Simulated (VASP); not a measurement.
# MgScAlO4 (R3m) in VASP: relaxation of shape and atoms at fixed volume with PBEsol

Aim: the relaxation of shape and atoms at fixed volume of MgScAlO4 with PBEsol.

Program: VASP 6.6.1. These are calculated values, not measurements. Logs are shortened: lines on timing, memory, paths and dates and some standing lists are left out, and cuts for length are marked.

**1. The cell of the first run**

Symmetry: R3m, No. 160, trigonal system. The conventional cell has a = 3.302 Å, b = 3.302 Å, c = 25.337 Å, α = 90.00°, β = 90.00°, γ = 120.00°. Mg (site symmetry 3m) has 5 O at 1.99 to 2.45 Å within 2.6 Å. Within 3.0 Å of Sc (site symmetry 3m) lie 7 O at 2.16 to 2.93 Å. Al (site symmetry 3m) has 5 O at 1.89 to 1.91 Å within 2.5 Å. O (site symmetry 3m) has 3 Al at 1.91 Å and 1 Mg at 2.45 Å within 2.5 Å. O (site symmetry 3m) has 1 Al at 1.90 Å and 3 Mg at 1.99 Å within 2.5 Å. Within 2.9 Å of O (site symmetry 3m) lie 1 Mg at 2.03 Å and 3 Sc at 2.17 Å and 3 O at 2.81 Å. Within 2.5 Å of O (site symmetry 3m) lie 1 Al at 1.89 Å and 3 Sc at 2.16 Å.

**2. Relaxation of shape and atoms at fixed volume, PBEsol (11.39 Å³/atom)**

File INCAR:

```
PREC     = Accurate       # precision mode
ENCUT    = 600            # plane-wave cutoff, eV
EDIFF    = 1E-6           # SCF threshold, eV
ISMEAR   = 0              # smearing method
SIGMA    = 0.02           # smearing width, eV
LREAL    = False          # projectors in reciprocal space
LASPH    = True           # aspherical terms in the spheres
NELM     = 80             # most SCF steps
ALGO     = Normal         # electronic algorithm
ISIF     = 4              # what is computed and relaxed
LWAVE    = False          # write WAVECAR
LCHARG   = False          # write CHGCAR
GGA      = PS             # functional
IBRION   = 2              # ionic algorithm
NSW      = 50             # ionic steps
EDIFFG   = -0.01          # ionic threshold
```

File KPOINTS:

```
regular mesh
0
Gamma
  9 9 9
```

File POSCAR:

```
MgScAlO4
1.0
    1.6507960302      0.9530875324      8.4456701682
   -1.6507960302      0.9530875324      8.4456701682
    0.0000000000     -1.9061750649      8.4456701682
Mg Sc Al O
1 1 1 4
Direct
    0.7826672957      0.7826672957      0.7826672957
    0.9950788424      0.9950788424      0.9950788424
    0.2134954859      0.2134954859      0.2134954859
    0.8795278781      0.8795278781      0.8795278781
    0.1384623398      0.1384623398      0.1384623398
    0.7025312088      0.7025312088      0.7025312088
    0.2879336092      0.2879336092      0.2879336092
```

Potentials or basis: VASP PAW PBE potentials, release 64 (Mg, Sc_sv, Al, O).

Run with:

```bash
cat potpaw_PBE.64/Mg/POTCAR potpaw_PBE.64/Sc_sv/POTCAR potpaw_PBE.64/Al/POTCAR potpaw_PBE.64/O/POTCAR > POTCAR
mpirun -np 1 vasp_std > vasp.out
```

OUTCAR:

```text
PREC = Accurate
   ENCUT = 600
   EDIFF = 1E-6
   ISMEAR = 0
   LREAL = False
   LASPH = True
   NELM = 80
   ISIF = 4
   GGA = PS
   IBRION = 2
   NSW = 50
   EDIFFG = -0.01

 ion  position               nearest neighbor table
   1  0.783  0.783  0.783-   5 1.99   5 1.99   5 1.99   6 2.03   4 2.45   3 3.12   3 3.12   3 3.12

   2  0.995  0.995  0.995-   7 2.16   7 2.16   7 2.16   6 2.17   6 2.17   6 2.17
   3  0.213  0.213  0.213-   7 1.89   5 1.90   4 1.91   4 1.91   4 1.91   1 3.12   1 3.12   1 3.12

   4  0.880  0.880  0.880-   3 1.91   3 1.91   3 1.91   1 2.45
   5  0.138  0.138  0.138-   3 1.90   1 1.99   1 1.99   1 1.99
   6  0.703  0.703  0.703-   1 2.03   2 2.17   2 2.17   2 2.17
   7  0.288  0.288  0.288-   3 1.89   2 2.16   2 2.16   2 2.16

  LATTYP: Found a trigonal (rhomboedric) cell.
 ALAT       =     8.6581087986
 COS(alpha) =     0.9272939167

  Lattice vectors:

 A1 = (   1.6507960302,   0.9530875324,   8.4456701682)
 A2 = (  -1.6507960302,   0.9530875324,   8.4456701682)
 A3 = (   0.0000000000,  -1.9061750649,   8.4456701682)

Analysis of symmetry for initial positions (statically):
=====================================================================
 Subroutine PRICEL returns:
 Original cell was already a primitive cell.

 Routine SETGRP: Setting up the symmetry group for a
 trigonal (rhombohedral) supercell.

 Subroutine GETGRP returns: Found  6 space group operations
 (whereof  6 operations were pure point group operations)
 out of a pool of 12 trial point group operations.

The static configuration has the point symmetry C_3v.

Analysis of symmetry for dynamics (positions and initial velocities):
=====================================================================
 Subroutine PRICEL returns:
 Original cell was already a primitive cell.

 Routine SETGRP: Setting up the symmetry group for a
 trigonal (rhombohedral) supercell.

 Subroutine GETGRP returns: Found  6 space group operations
 (whereof  6 operations were pure point group operations)
 out of a pool of 12 trial point group operations.

The dynamic configuration has the point symmetry C_3v.

 Subroutine INISYM returns: Found  6 space group operations
 (whereof  6 operations are pure point group operations),
 and found     1 'primitive' translations

----------------------------------------------------------------------------------------

                                     Primitive cell

  volume of cell :      79.7281

  direct lattice vectors                    reciprocal lattice vectors
     1.650796030  0.953087532  8.445670168     0.302884179  0.174870262  0.039467955
    -1.650796030  0.953087532  8.445670168    -0.302884179  0.174870262  0.039467955
     0.000000000 -1.906175065  8.445670168     0.000000000 -0.349740524  0.039467955

  length of vectors
     8.658108799  8.658108799  8.658108799     0.351960444  0.351960444  0.351960444

  position of ions in fractional coordinates (direct lattice)
     0.782667296  0.782667296  0.782667296
     0.995078842  0.995078842  0.995078842
     0.213495486  0.213495486  0.213495486
     0.879527878  0.879527878  0.879527878
     0.138462340  0.138462340  0.138462340
     0.702531209  0.702531209  0.702531209
     0.287933609  0.287933609  0.287933609

  ion indices of the primitive-cell ions
   primitive index   ion index
                 1           1
                 2           2
                 3           3
                 4           4
                 5           5
                 6           6
                 7           7

----------------------------------------------------------------------------------------

 KPOINTS: regular mesh

Automatic generation of k-mesh.
 Grid dimensions read from file:
 generate k-points for:    9    9    9

 Generating k-lattice:

  Cartesian coordinates                     Fractional coordinates (reciprocal lattice)
     0.033653798  0.019430029  0.004385328     0.111111111 -0.000000000 -0.000000000
    -0.033653798  0.019430029  0.004385328    -0.000000000  0.111111111 -0.000000000
     0.000000000 -0.038860058  0.004385328    -0.000000000 -0.000000000  0.111111111

  Length of vectors
     0.039106716  0.039106716  0.039106716

  Shift w.r.t. Gamma in fractional coordinates (k-lattice)
     0.000000000  0.000000000  0.000000000

 Subroutine IBZKPT returns following result:
 ===========================================

 Found     85 irreducible k-points:

 Following reciprocal coordinates:
            Coordinates               Weight
  0.000000  0.000000  0.000000      1.000000
  0.111111 -0.000000  0.000000      6.000000
  0.222222 -0.000000  0.000000      6.000000
  0.333333 -0.000000  0.000000      6.000000
  0.444444 -0.000000  0.000000      6.000000
  0.111111  0.111111  0.000000      6.000000
[... 16 lines left out ...]
 -0.333333  0.333333  0.000000      6.000000
  0.444444  0.444444  0.000000      6.000000
 [... further k-points ...]
   k-points           NKPTS =     85   k-points in BZ     NKDIM =     85   number of bands    NBANDS=     24
   number of dos      NEDOS =    301   number of ions     NIONS =      7
   total plane-waves  NPLWV = 343000
   dimension x,y,z NGX =    70 NGY =   70 NGZ =   70
   dimension x,y,z NGXF=   140 NGYF=  140 NGZF=  140
   ions per type =               1   1   1   4
   NGX,Y,Z   is equivalent  to a cutoff of  13.44, 13.44, 13.44 a.u.
   NGXF,Y,Z  is equivalent  to a cutoff of  26.88, 26.88, 26.88 a.u.
 SYSTEM =  unknown system
   PREC   = accura    normal or accurate (medium, high low for compatibility)
   ISTART =      0    job   : 0-new  1-cont  2-samecut
   ICHARG =      2    charge: 1-file 2-atom 10-const
   ISPIN  =      1    spin polarized calculation?
   LNONCOLLINEAR =      F non collinear calculations
   LSORBIT =      F    spin-orbit coupling
   LASPH  =      T    aspherical Exc in radial PAW
   ENCUT  =  600.0 eV  44.10 Ry    6.64 a.u.  17.29 17.29 17.29*2*pi/ulx,y,z
   NELM   =     80;   NELMIN=  2; NELMDL= -5     # of ELM steps
   EDIFF  = 0.1E-05   stopping-criterion for ELM
   LREAL  =      F    real-space projection
   EDIFFG = -.1E-01   stopping-criterion for IOM
   NSW    =     50    number of steps for IOM
   IBRION =      2    ionic relax: 0-MD 1-quasi-New 2-CG
   NFREE  =      1    steps in history (QN), initial steepest desc. (CG)
   ISIF   =      4    stress and relaxation
   ISYM   =      2    0-nonsym 1-usesym 2-fastsym
   POTIM  = 0.5000    time-step for ionic-motion
   TEBEG  =    0.0;   TEEND  =   0.0 temperature during run
   PSTRESS=    0.0 pullay stress
   NELECT =      40.0000    total number of electrons
   NUPDOWN=      -1.0000    fix difference up-down
   EMIN   =  10.00;   EMAX   =-10.00  energy-range for DOS
   EFERMI =   0.00;   METHOD = LEGACY
   ISMEAR =     0;   SIGMA  =   0.02  broadening in eV -4-tet -1-fermi 0-gaus
   EFERMI_NEDOS =   21; number of points for ismear=-14 and -15
   IALGO  =     38    algorithm
   IMIX   =      4    mixing-type and parameters
     AMIX     =   0.40;   BMIX     =  1.00
     AMIX_MAG =   1.60;   BMIX_MAG =  1.00
  volume/ion in A,a.u.               =      11.39        76.86
  Fermi-wavevector in a.u.,A,eV,Ry     =   1.300841  2.458234 23.023615  1.692188
  Thomas-Fermi vector in A             =   2.432014
   LORBIT       =      0    0 simple, 1 ext, 2 COOP (PROOUT), +10 PAW based schemes
   GGA     = PS    functional components
   LHFCALC =     F    Hartree Fock is set to
   AEXX    =    0.0000 exact exchange contribution
   IVDW    =     0    specifies the selected vdW correction
   LEPSILON=     F    determine dielectric tensor
   LRPA    =     F    only Hartree local field effects (RPA)
 conjugate gradient relaxation of ions
 non-spin polarized calculation
 Gauss-broadening in eV      SIGMA  =   0.02
  energy-cutoff  :      600.00
  volume of cell :       79.73
 maximum number of plane-waves:      2715
 NGX is ok and might be reduce to    70
   NGX = 35   NGY = 35   NGZ = 35

--------------------------------------- Ionic step        1  -------------------------------------------

 number of electron      39.9999999 magnetization

 Free energy of the ion-electron system (eV)
  ---------------------------------------------------
  ext. energy  EPLUGINS =         0.00000000
  ---------------------------------------------------
  free energy    TOTEN  =       -55.25931377 eV

  energy without entropy =      -55.25931377  energy(sigma->0) =      -55.25931377

------------------------ aborting loop because EDIFF is reached ----------------------------------------

  FORCE on cell =-STRESS in cart. coord.  units (eV):
  Direction    XX          YY          ZZ          XY          YZ          ZX
  --------------------------------------------------------------------------------------
  -------------------------------------------------------------------------------------
  Total       -4.4939904     -4.4939904     -4.5127026      0.0000000      0.0000000      0.0000000
  in kB      -90.3090238    -90.3090238    -90.6850557      0.0000000      0.0000000      0.0000000
  external PRESSURE =     -90.4343678 kB  Pullay stress =       0.0000000 kB
[... 108 lines left out ...]
  energy  without entropy=      -55.2597649612  energy(sigma->0) =      -55.25976496

--------------------------------------- Ionic step        4  -------------------------------------------

 number of electron      40.0000000 magnetization

 Free energy of the ion-electron system (eV)
  ---------------------------------------------------
  ext. energy  EPLUGINS =         0.00000000
  ---------------------------------------------------
  free energy    TOTEN  =       -55.25989084 eV

  energy without entropy =      -55.25989084  energy(sigma->0) =      -55.25989084

 E-fermi :   2.9416     XC(G=0): -10.7012

 val. band max:        2.6999671861   @ k =  -0.3333   0.2222   0.0000
 cond. band min:       6.5969197820   @ k =   0.0000   0.0000   0.0000
 fundamental gap:      3.8969525959
 Fermi energy:         2.9415535899

 k-point     1 :       0.0000    0.0000    0.0000
  band No.  band energies     occupation
      1     -44.4847      2.00000
      2     -23.3358      2.00000
      3     -23.0109      2.00000
      4     -23.0109      2.00000
      5     -15.1528      2.00000
      6     -13.6852      2.00000
[... 637 lines left out ...]
     23       8.4545      0.00000
     24       9.2858      0.00000

 [... further k-points ...]

------------------------ aborting loop because EDIFF is reached ----------------------------------------

  FORCE on cell =-STRESS in cart. coord.  units (eV):
  Direction    XX          YY          ZZ          XY          YZ          ZX
  --------------------------------------------------------------------------------------
  -------------------------------------------------------------------------------------
  Total       -4.4550441     -4.4550441     -4.4550390     -0.0000000      0.0000000      0.0000000
  in kB      -89.5263789    -89.5263789    -89.5262760     -0.0000000      0.0000000      0.0000000
  external PRESSURE =     -89.5263446 kB  Pullay stress =       0.0000000 kB
[... 22 lines left out ...]
  FREE ENERGIE OF THE ION-ELECTRON SYSTEM (eV)
  ---------------------------------------------------
  free  energy   TOTEN  =       -55.2598908443 eV

  energy  without entropy=      -55.2598908443  energy(sigma->0) =      -55.25989084

 reached required accuracy - stopping structural energy minimisation
```

Run time: 42 min. Hardware: 1 thread of Intel Xeon Platinum 8488C (Sapphire Rapids), shared host; peak memory 0.95 GiB.

What came out:

| Quantity | Value |
| --- | --- |
| Free energy | -55.2599 eV |
| Energy gained by relaxing | 0.1 meV/atom |
| Ionic steps | 4 |
| Pressure after relaxing | -9.0 GPa |
| Largest force after relaxing | 0.009 eV/Å |
| Band gap on the k mesh | 3.90 eV (least direct gap 3.94 eV) |

Forces in eV/Å, atoms in the order of the input:
```
Mg   0.000  0.000  0.001
Sc   0.000  0.000  0.006
Al   0.000  0.000 -0.003
O    0.000  0.000  0.009
O    0.000  0.000 -0.005
O    0.000  0.000  0.001
O    0.000  0.000 -0.009
```

Step by step:
| step | energy change (eV) | largest force (eV/Å) | pressure (GPa) | volume (Å³) |
| --- | --- | --- | --- | --- |
| 1 | 0.0000 | 0.0867 | -9.04 | 79.73 |
| 2 | -0.0004 | 0.0382 | -9.00 | 79.73 |
| 3 | -0.0005 | 0.0487 | -8.97 | 79.73 |
| 4 | -0.0006 | 0.0088 | -8.95 | 79.73 |

Final structure:
```
CELL_PARAMETERS angstrom
1.65060 0.95297 8.44770
-1.65060 0.95297 8.44770
0.00000 -1.90595 8.44770
ATOMIC_POSITIONS crystal
Mg 0.78288 0.78288 0.78288
Sc 0.99493 0.99493 0.99493
Al 0.21352 0.21352 0.21352
O 0.87944 0.87944 0.87944
O 0.13874 0.13874 0.13874
O 0.70242 0.70242 0.70242
O 0.28777 0.28777 0.28777
```

Caveat: the PAW data sets were made with another functional, which shifts forces and pressure a little; an odd mesh through Γ misses points on the zone boundary, where band edges can lie.
